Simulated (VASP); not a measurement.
# KNaTi4P6O24 (R-3) in VASP: electric field gradients with r2SCAN

Aim: the electric field gradients of KNaTi4P6O24 with r2SCAN.

All numbers are computed with VASP 6.6.1; they aren't measurements. Logs are shortened: lines on timing, memory, paths and dates and some standing lists are left out, and cuts for length are marked.

## 1. The cell of the first run

It takes space group R-3 (No. 148, trigonal). Conventional cell: a = 8.564 Å, b = 8.564 Å, c = 22.835 Å, α = 90.00°, β = 90.00°, γ = 120.00°. Within 3.7 Å of K (site symmetry -3) lie 12 O at 2.69 to 3.54 Å and 2 Ti at 3.37 Å and 6 P at 3.64 Å. Within 3.7 Å of Na (site symmetry -3) lie 12 O at 2.64 to 3.54 Å and 2 Ti at 3.36 Å and 6 P at 3.62 Å. Within 2.6 Å of Ti (site symmetry 3) lie 6 O at 1.94 to 1.98 Å. Within 2.6 Å of Ti (site symmetry 3) lie 6 O at 1.93 to 1.98 Å. P (site symmetry 1) has 4 O at 1.54 to 1.55 Å within 2.1 Å. O (site symmetry 1) has 1 P at 1.54 Å and 1 Ti at 1.93 Å within 2.1 Å. O (site symmetry 1) has 1 P at 1.55 Å and 1 Ti at 1.94 Å within 2.1 Å. Within 2.1 Å of O (site symmetry 1) lie 1 P at 1.55 Å and 1 Ti at 1.98 Å.

## 2. Electric field gradients, r2SCAN

Contents of POSCAR:

```
KNaTi4P6O24
1.0
    4.2817929935      2.4720943374      7.6116874413
   -4.2817929935      2.4720943374      7.6116874413
    0.0000000000     -4.9441886748      7.6116874413
K Na Ti P O
1 1 4 6 24
Direct
    0.0000000000      0.0000000000      0.0000000000
    0.5000000000      0.5000000000      0.5000000000
    0.3528710000      0.3528710000      0.3528710000
    0.8523470000      0.8523470000      0.8523470000
    0.6471290000      0.6471290000      0.6471290000
    0.1476530000      0.1476530000      0.1476530000
    0.9659560000      0.2503000000      0.5327710000
    0.5327710000      0.9659560000      0.2503000000
    0.2503000000      0.5327710000      0.9659560000
    0.4672290000      0.0340440000      0.7497000000
    0.7497000000      0.4672290000      0.0340440000
    0.0340440000      0.7497000000      0.4672290000
    0.2367620000      0.3570110000      0.9927380000
    0.9927380000      0.2367620000      0.3570110000
    0.3570110000      0.9927380000      0.2367620000
    0.7355640000      0.4922110000      0.8587400000
    0.8587400000      0.7355640000      0.4922110000
    0.4922110000      0.8587400000      0.7355640000
    0.7632380000      0.6429890000      0.0072620000
    0.0072620000      0.7632380000      0.6429890000
    0.6429890000      0.0072620000      0.7632380000
    0.2644360000      0.5077890000      0.1412600000
    0.1412600000      0.2644360000      0.5077890000
    0.5077890000      0.1412600000      0.2644360000
    0.4283670000      0.5632890000      0.7889430000
    0.7889430000      0.4283670000      0.5632890000
    0.5632890000      0.7889430000      0.4283670000
    0.9282470000      0.2929510000      0.0647360000
    0.0647360000      0.9282470000      0.2929510000
    0.2929510000      0.0647360000      0.9282470000
    0.5716330000      0.4367110000      0.2110570000
    0.2110570000      0.5716330000      0.4367110000
    0.4367110000      0.2110570000      0.5716330000
    0.0717530000      0.7070490000      0.9352640000
    0.9352640000      0.0717530000      0.7070490000
    0.7070490000      0.9352640000      0.0717530000
```

Contents of INCAR.step1:

```
SYSTEM = KNaTi4P6O24
PREC     = Accurate       ! precision mode
ENCUT    = 520            ! plane-wave cutoff, eV
ISMEAR   = -1             ! smearing method
SIGMA    = 0.02           ! smearing width, eV
LREAL    = Auto         
LASPH    = .True.         ! aspherical terms in the spheres
NELM     = 100            ! most SCF steps
NBANDS   = 143            ! bands
GGA      = PE             ! functional
ALGO     = Normal         ! electronic algorithm
EDIFF    = 1E-4           ! SCF threshold, eV
LWAVE    = .True.         ! write WAVECAR
LCHARG   = .False.        ! write CHGCAR
```

Contents of INCAR.step2:

```
SYSTEM = KNaTi4P6O24
PREC     = Accurate       ! precision mode
ENCUT    = 520            ! plane-wave cutoff, eV
EDIFF    = 1E-8           ! SCF threshold, eV
ISMEAR   = -1             ! smearing method
SIGMA    = 0.02           ! smearing width, eV
LREAL    = Auto         
LASPH    = .True.         ! aspherical terms in the spheres
NELM     = 100            ! most SCF steps
ALGO     = Normal         ! electronic algorithm
ISIF     = 2              ! what is computed and relaxed
LWAVE    = .False.        ! write WAVECAR
LCHARG   = .False.        ! write CHGCAR
METAGGA  = R2SCAN         ! meta-GGA
LMIXTAU  = .True.       
LEFG     = .True.       
NBANDS   = 143            ! bands
ISTART   = 1
```

Contents of KPOINTS:

```
Automatic mesh
0
Gamma
  3 3 3
  0 0 0
```

Potentials or basis: VASP PAW PBE potentials, release 64 (K_sv, Na_pv, Ti_sv, P, O).

Launch:

```bash
> cat potpaw_PBE.64/K_sv/POTCAR potpaw_PBE.64/Na_pv/POTCAR potpaw_PBE.64/Ti_sv/POTCAR potpaw_PBE.64/P/POTCAR potpaw_PBE.64/O/POTCAR > POTCAR
> cp INCAR.step1 INCAR
> mpirun -np 1 vasp_std > vasp.out
> cp INCAR.step2 INCAR
> mpirun -np 1 vasp_std > vasp.out
```

OUTCAR:

```text
SYSTEM = KNaTi4P6O24
   PREC = Accurate
   ENCUT = 520
   EDIFF = 1E-8
   ISMEAR = -1
   LREAL = Auto
   LASPH = .True.
   NELM = 100
   ISIF = 2
   METAGGA = R2SCAN
   ISTART = 1

 ion  position               nearest neighbor table
   1  0.000  0.000  0.000-  29 2.69  35 2.69  30 2.69  36 2.69  28 2.69  34 2.69
   2  0.500  0.500  0.500-
   3  0.353  0.353  0.353-  23 1.94  22 1.94  24 1.94  31 1.98  33 1.98  32 1.98
   4  0.852  0.852  0.852-  19 1.93  20 1.93  21 1.93  35 1.98  36 1.98  34 1.98
   5  0.647  0.647  0.647-  17 1.94  16 1.94  18 1.94  25 1.98  27 1.98  26 1.98
   6  0.148  0.148  0.148-  13 1.93  14 1.93  15 1.93  29 1.98  30 1.98  28 1.98
   7  0.966  0.250  0.533-  35 1.54  14 1.54  26 1.55  23 1.55
   8  0.533  0.966  0.250-  36 1.54  15 1.54  27 1.55  24 1.55
   9  0.250  0.533  0.966-  34 1.54  13 1.54  25 1.55  22 1.55
  10  0.467  0.034  0.750-  30 1.54  21 1.54  33 1.55  18 1.55
  11  0.750  0.467  0.034-  28 1.54  19 1.54  31 1.55  16 1.55
  12  0.034  0.750  0.467-  29 1.54  20 1.54  32 1.55  17 1.55
  13  0.237  0.357  0.993-   9 1.54   6 1.93
  14  0.993  0.237  0.357-   7 1.54   6 1.93
  15  0.357  0.993  0.237-   8 1.54   6 1.93
  16  0.736  0.492  0.859-  11 1.55   5 1.94
  17  0.859  0.736  0.492-  12 1.55   5 1.94
  18  0.492  0.859  0.736-  10 1.55   5 1.94
  19  0.763  0.643  0.007-  11 1.54   4 1.93
  20  0.007  0.763  0.643-  12 1.54   4 1.93
  21  0.643  0.007  0.763-  10 1.54   4 1.93
  22  0.264  0.508  0.141-   9 1.55   3 1.94
  23  0.141  0.264  0.508-   7 1.55   3 1.94
  24  0.508  0.141  0.264-   8 1.55   3 1.94
  25  0.428  0.563  0.789-   9 1.55   5 1.98
  26  0.789  0.428  0.563-   7 1.55   5 1.98
  27  0.563  0.789  0.428-   8 1.55   5 1.98
  28  0.928  0.293  0.065-  11 1.54   6 1.98   1 2.69
  29  0.065  0.928  0.293-  12 1.54   6 1.98   1 2.69
  30  0.293  0.065  0.928-  10 1.54   6 1.98   1 2.69
  31  0.572  0.437  0.211-  11 1.55   3 1.98
  32  0.211  0.572  0.437-  12 1.55   3 1.98
  33  0.437  0.211  0.572-  10 1.55   3 1.98
  34  0.072  0.707  0.935-   9 1.54   4 1.98   1 2.69
  35  0.935  0.072  0.707-   7 1.54   4 1.98   1 2.69
  36  0.707  0.935  0.072-   8 1.54   4 1.98   1 2.69

  LATTYP: Found a trigonal (rhomboedric) cell.
 ALAT       =     9.0764964252
 COS(alpha) =     0.5549130631

  Lattice vectors:

 A1 = (   4.2817929935,   2.4720943374,   7.6116874413)
 A2 = (  -4.2817929935,   2.4720943374,   7.6116874413)
 A3 = (   0.0000000000,  -4.9441886748,   7.6116874413)

Analysis of symmetry for initial positions (statically):
=====================================================================
 Subroutine PRICEL returns:
 Original cell was already a primitive cell.

 Routine SETGRP: Setting up the symmetry group for a
 trigonal (rhombohedral) supercell.

 Subroutine GETGRP returns: Found  6 space group operations
 (whereof  6 operations were pure point group operations)
 out of a pool of 12 trial point group operations.

The static configuration has the point symmetry S_6 .

Analysis of symmetry for dynamics (positions and initial velocities):
=====================================================================
 Subroutine PRICEL returns:
 Original cell was already a primitive cell.

 Routine SETGRP: Setting up the symmetry group for a
 trigonal (rhombohedral) supercell.

 Subroutine GETGRP returns: Found  6 space group operations
 (whereof  6 operations were pure point group operations)
 out of a pool of 12 trial point group operations.

The dynamic configuration has the point symmetry S_6 .

 Subroutine INISYM returns: Found  6 space group operations
 (whereof  6 operations are pure point group operations),
[... 151 lines left out ...]
   ISIF   =      2    stress and relaxation
   ISYM   =      2    0-nonsym 1-usesym 2-fastsym
   POTIM  = 0.5000    time-step for ionic-motion
   TEBEG  =    0.0;   TEEND  =   0.0 temperature during run
   PSTRESS=    0.0 pullay stress
   NELECT =     238.0000    total number of electrons
   NUPDOWN=      -1.0000    fix difference up-down
   EMIN   =  10.00;   EMAX   =-10.00  energy-range for DOS
   EFERMI =   0.00;   METHOD = LEGACY
   ISMEAR =    -1;   SIGMA  =   0.02  broadening in eV -4-tet -1-fermi 0-gaus
   EFERMI_NEDOS =   21; number of points for ismear=-14 and -15
   IALGO  =     38    algorithm
   IMIX   =      4    mixing-type and parameters
     AMIX     =   0.40;   BMIX     =  1.00
     AMIX_MAG =   1.60;   BMIX_MAG =  1.00
  volume/ion in A,a.u.               =      13.43        90.62
  Fermi-wavevector in a.u.,A,eV,Ry     =   1.292685  2.442821 22.735819  1.671036
  Thomas-Fermi vector in A             =   2.424378
   LORBIT       =      0    0 simple, 1 ext, 2 COOP (PROOUT), +10 PAW based schemes
   METAGGA = R2SCAN    functional components
   LHFCALC =     F    Hartree Fock is set to
   AEXX    =    0.0000 exact exchange contribution
   IVDW    =     0    specifies the selected vdW correction
   LEPSILON=     F    determine dielectric tensor
   LRPA    =     F    only Hartree local field effects (RPA)
 non-spin polarized calculation
  energy-cutoff  :      520.00
  volume of cell :      483.42
 maximum number of plane-waves:     13039
 NGX is ok and might be reduce to    70
   NGX = 33   NGY = 33   NGZ = 33

 number of electron     238.0000085 magnetization

 Free energy of the ion-electron system (eV)
  ---------------------------------------------------
  ext. energy  EPLUGINS =         0.00000000
  ---------------------------------------------------
  free energy    TOTEN  =      -359.49915436 eV

  energy without entropy =     -359.49915436  energy(sigma->0) =     -359.49915436

 E-fermi :   1.3548     XC(G=0):  -9.7573

 val. band max:        0.7504040101   @ k =   0.0000   0.0000   0.0000
 cond. band min:       3.6690886378   @ k =   0.3333  -0.0000   0.0000
 fundamental gap:      2.9186846278
 Fermi energy:         1.3548035706

 k-point     1 :       0.0000    0.0000    0.0000
  band No.  band energies     occupation
      1     -58.7171      2.00000
      2     -58.7171      2.00000
      3     -58.6258      2.00000
      4     -58.6258      2.00000
      5     -33.8890      2.00000
      6     -33.8884      2.00000
[... 793 lines left out ...]
    130       4.2237      0.00000
    131       4.2739      0.00000
 [bands above 131 left out]

------------------------ aborting loop because EDIFF is reached ----------------------------------------

  FORCE on cell =-STRESS in cart. coord.  units (eV):
  Direction    XX          YY          ZZ          XY          YZ          ZX
  --------------------------------------------------------------------------------------
  -------------------------------------------------------------------------------------
  Total      -15.8819749    -15.8819749    -15.9487238      0.0000090      0.0000000      0.0000000
  in kB      -52.6371278    -52.6371278    -52.8583517      0.0000299      0.0000000      0.0000000
  external PRESSURE =     -52.7108691 kB  Pullay stress =       0.0000000 kB

 VOLUME and BASIS-vectors are now :
 -----------------------------------------------------------------------------
  energy-cutoff  :      520.00
  volume of cell :      483.42
      direct lattice vectors                 reciprocal lattice vectors
     4.281792993  2.472094337  7.611687441     0.116773511  0.067419218  0.043792304
    -4.281792993  2.472094337  7.611687441    -0.116773511  0.067419218  0.043792304
     0.000000000 -4.944188675  7.611687441     0.000000000 -0.134838436  0.043792304

 POSITION                                       TOTAL-FORCE (eV/Angst)
 -----------------------------------------------------------------------------------
      0.00000      0.00000      0.00000         0.000000     -0.000000      0.000000
      0.00000      0.00000     11.41753         0.000000     -0.000000      0.000000
      0.00000      0.00000      8.05783         0.000000     -0.000000      0.012526
      0.00000      0.00000     19.46340         0.000000     -0.000000      0.024898
      0.00000      0.00000     14.77723         0.000000     -0.000000     -0.012526
      0.00000      0.00000      3.37167         0.000000     -0.000000     -0.024898
[... 28 lines left out ...]
      3.69738     -1.00634     13.04693        -0.196552      0.395219      0.001382
     -0.97717      3.70519     13.04693        -0.243994     -0.367829      0.001382
 -----------------------------------------------------------------------------------
    total drift:                                0.000000      0.000000     -0.000000

  FREE ENERGIE OF THE ION-ELECTRON SYSTEM (eV)
  ---------------------------------------------------
  free  energy   TOTEN  =      -359.4991543575 eV

  energy  without entropy=     -359.4991543575  energy(sigma->0) =     -359.49915436

 Electric field gradients (V/A^2)
---------------------------------------------------------------------
 ion       V_xx      V_yy      V_zz      V_xy      V_xz      V_yz
---------------------------------------------------------------------
   1      18.478    18.478   -36.956    -0.000     0.000    -0.000
   2       4.774     4.774    -9.548     0.000    -0.000    -0.000
   3       1.870     1.870    -3.740     0.000     0.000     0.000
   4       0.032     0.032    -0.063     0.000    -0.000     0.000
   5       1.870     1.870    -3.740     0.000     0.000     0.000
   6       0.032     0.032    -0.063     0.000    -0.000     0.000
[... 28 lines left out ...]
  35     -29.722    63.851   -34.129   -54.177   -16.585    32.583
  36      -6.461    40.590   -34.129    67.607   -19.926   -30.655
---------------------------------------------------------------------

 Electric field gradients after diagonalization (V/A^2)
 (convention: |V_zz| > |V_xx| > |V_yy|)
----------------------------------------------------------------------
 ion       V_xx      V_yy      V_zz     asymmetry (V_yy - V_xx)/ V_zz
----------------------------------------------------------------------
   1      18.478    18.478   -36.956       0.000
   2       4.774     4.774    -9.548       0.000
   3       1.870     1.870    -3.740       0.000
   4       0.032     0.032    -0.063       0.000
   5       1.870     1.870    -3.740       0.000
   6       0.032     0.032    -0.063       0.000
[... 28 lines left out ...]
  35     -54.723   -43.972    98.695       0.109
  36     -54.723   -43.972    98.695       0.109
----------------------------------------------------------------------

           NMR quadrupolar parameters

 Cq : quadrupolar parameter    Cq=e*Q*V_zz/h
 eta: asymmetry parameters     (V_yy - V_xx)/ V_zz
 Q  : nuclear electric quadrupole moment in mb (millibarn)
----------------------------------------------------------------------
 ion       Cq(MHz)       eta       Q (mb)
----------------------------------------------------------------------
   1      -0.089       0.000       1.000
   2      -0.023       0.000       1.000
   3      -0.009       0.000       1.000
   4      -0.000       0.000       1.000
   5      -0.009       0.000       1.000
   6      -0.000       0.000       1.000
[... 28 lines left out ...]
  35       0.239       0.109       1.000
  36       0.239       0.109       1.000
----------------------------------------------------------------------
```

It took 38 min on 1 thread of Intel Xeon 6975P-C (Granite Rapids), shared host; peak memory 0.99 GiB.

Results:

| Item | Value |
| --- | --- |
| Free energy | -359.4992 eV |
| Pressure | -5.3 GPa |
| Largest force | 0.506 eV/Å |
| Band gap on the k mesh | 2.92 eV (least direct gap 2.97 eV) |
| Largest electric field gradient by atom | K -37.0; Na -9.5; Ti -3.7, -0.1 (each value once); P +6.3; O +95.5, +97.2, +97.5, +98.7 (each value once) V/Å² |

Forces in eV/Å, atoms in the order of the input:
```
K    0.000  0.000  0.000
Na   0.000  0.000  0.000
Ti   0.000  0.000  0.013
Ti   0.000  0.000  0.025
Ti   0.000  0.000 -0.013
Ti   0.000  0.000 -0.025
P   -0.066 -0.035  0.027
P    0.063 -0.040  0.027
P    0.003  0.075  0.027
P   -0.063  0.040 -0.027
P   -0.003 -0.075 -0.027
P    0.066  0.035 -0.027
O   -0.175  0.103  0.391
O   -0.002 -0.203  0.391
O    0.177  0.100  0.391
O   -0.044 -0.308  0.400
O    0.288  0.116  0.400
O   -0.244  0.192  0.400
O    0.175 -0.103 -0.391
O    0.002  0.203 -0.391
O   -0.177 -0.100 -0.391
O    0.044  0.308 -0.400
O   -0.288 -0.116 -0.400
O    0.244 -0.192 -0.400
O   -0.214 -0.416 -0.041
O    0.467  0.022 -0.041
O   -0.253  0.394 -0.041
O   -0.441  0.027 -0.001
O    0.197 -0.395 -0.001
O    0.244  0.368 -0.001
O    0.214  0.416  0.041
O   -0.467 -0.022  0.041
O    0.253 -0.394  0.041
O    0.441 -0.027  0.001
O   -0.197  0.395  0.001
O   -0.244 -0.368  0.001
```

Electric field gradients, principal values (V/Å²):
| atom | least | middle | greatest (by size) |
| --- | --- | --- | --- |
| 1 K | 18.478 | 18.478 | -36.956 |
| 2 Na | 4.774 | 4.774 | -9.548 |
| 3 Ti | 1.870 | 1.870 | -3.740 |
| 4 Ti | 0.032 | 0.032 | -0.063 |
| 5 Ti | 1.870 | 1.870 | -3.740 |
| 6 Ti | 0.032 | 0.032 | -0.063 |
| 7 P | -1.664 | -4.676 | 6.340 |
| 8 P | -1.664 | -4.676 | 6.340 |
| 9 P | -1.664 | -4.676 | 6.340 |
| 10 P | -1.664 | -4.676 | 6.340 |
| 11 P | -1.664 | -4.676 | 6.340 |
| 12 P | -1.664 | -4.676 | 6.340 |
| 13 O | -43.236 | -52.251 | 95.488 |
| 14 O | -43.236 | -52.251 | 95.488 |
| 15 O | -43.236 | -52.251 | 95.488 |
| 16 O | -44.428 | -52.801 | 97.230 |
| 17 O | -44.428 | -52.801 | 97.230 |
| 18 O | -44.428 | -52.801 | 97.230 |
| 19 O | -43.236 | -52.251 | 95.488 |
| 20 O | -43.236 | -52.251 | 95.488 |
| 21 O | -43.236 | -52.251 | 95.488 |
| 22 O | -44.428 | -52.801 | 97.230 |
| 23 O | -44.428 | -52.801 | 97.230 |
| 24 O | -44.428 | -52.801 | 97.230 |
| 25 O | -38.751 | -58.730 | 97.481 |
| 26 O | -38.751 | -58.730 | 97.481 |
| 27 O | -38.751 | -58.730 | 97.481 |
| 28 O | -43.972 | -54.723 | 98.695 |
| 29 O | -43.972 | -54.723 | 98.695 |
| 30 O | -43.972 | -54.723 | 98.695 |
| 31 O | -38.751 | -58.730 | 97.481 |
| 32 O | -38.751 | -58.730 | 97.481 |
| 33 O | -38.751 | -58.730 | 97.481 |
| 34 O | -43.972 | -54.723 | 98.695 |
| 35 O | -43.972 | -54.723 | 98.695 |
| 36 O | -43.972 | -54.723 | 98.695 |

Caveat: the cell stands under tension; without QUAD_EFG the Cq values of the log hold for a quadrupole moment of 1 mb, not for the nuclei; the PAW data sets were made with another functional, which shifts forces and pressure a little.
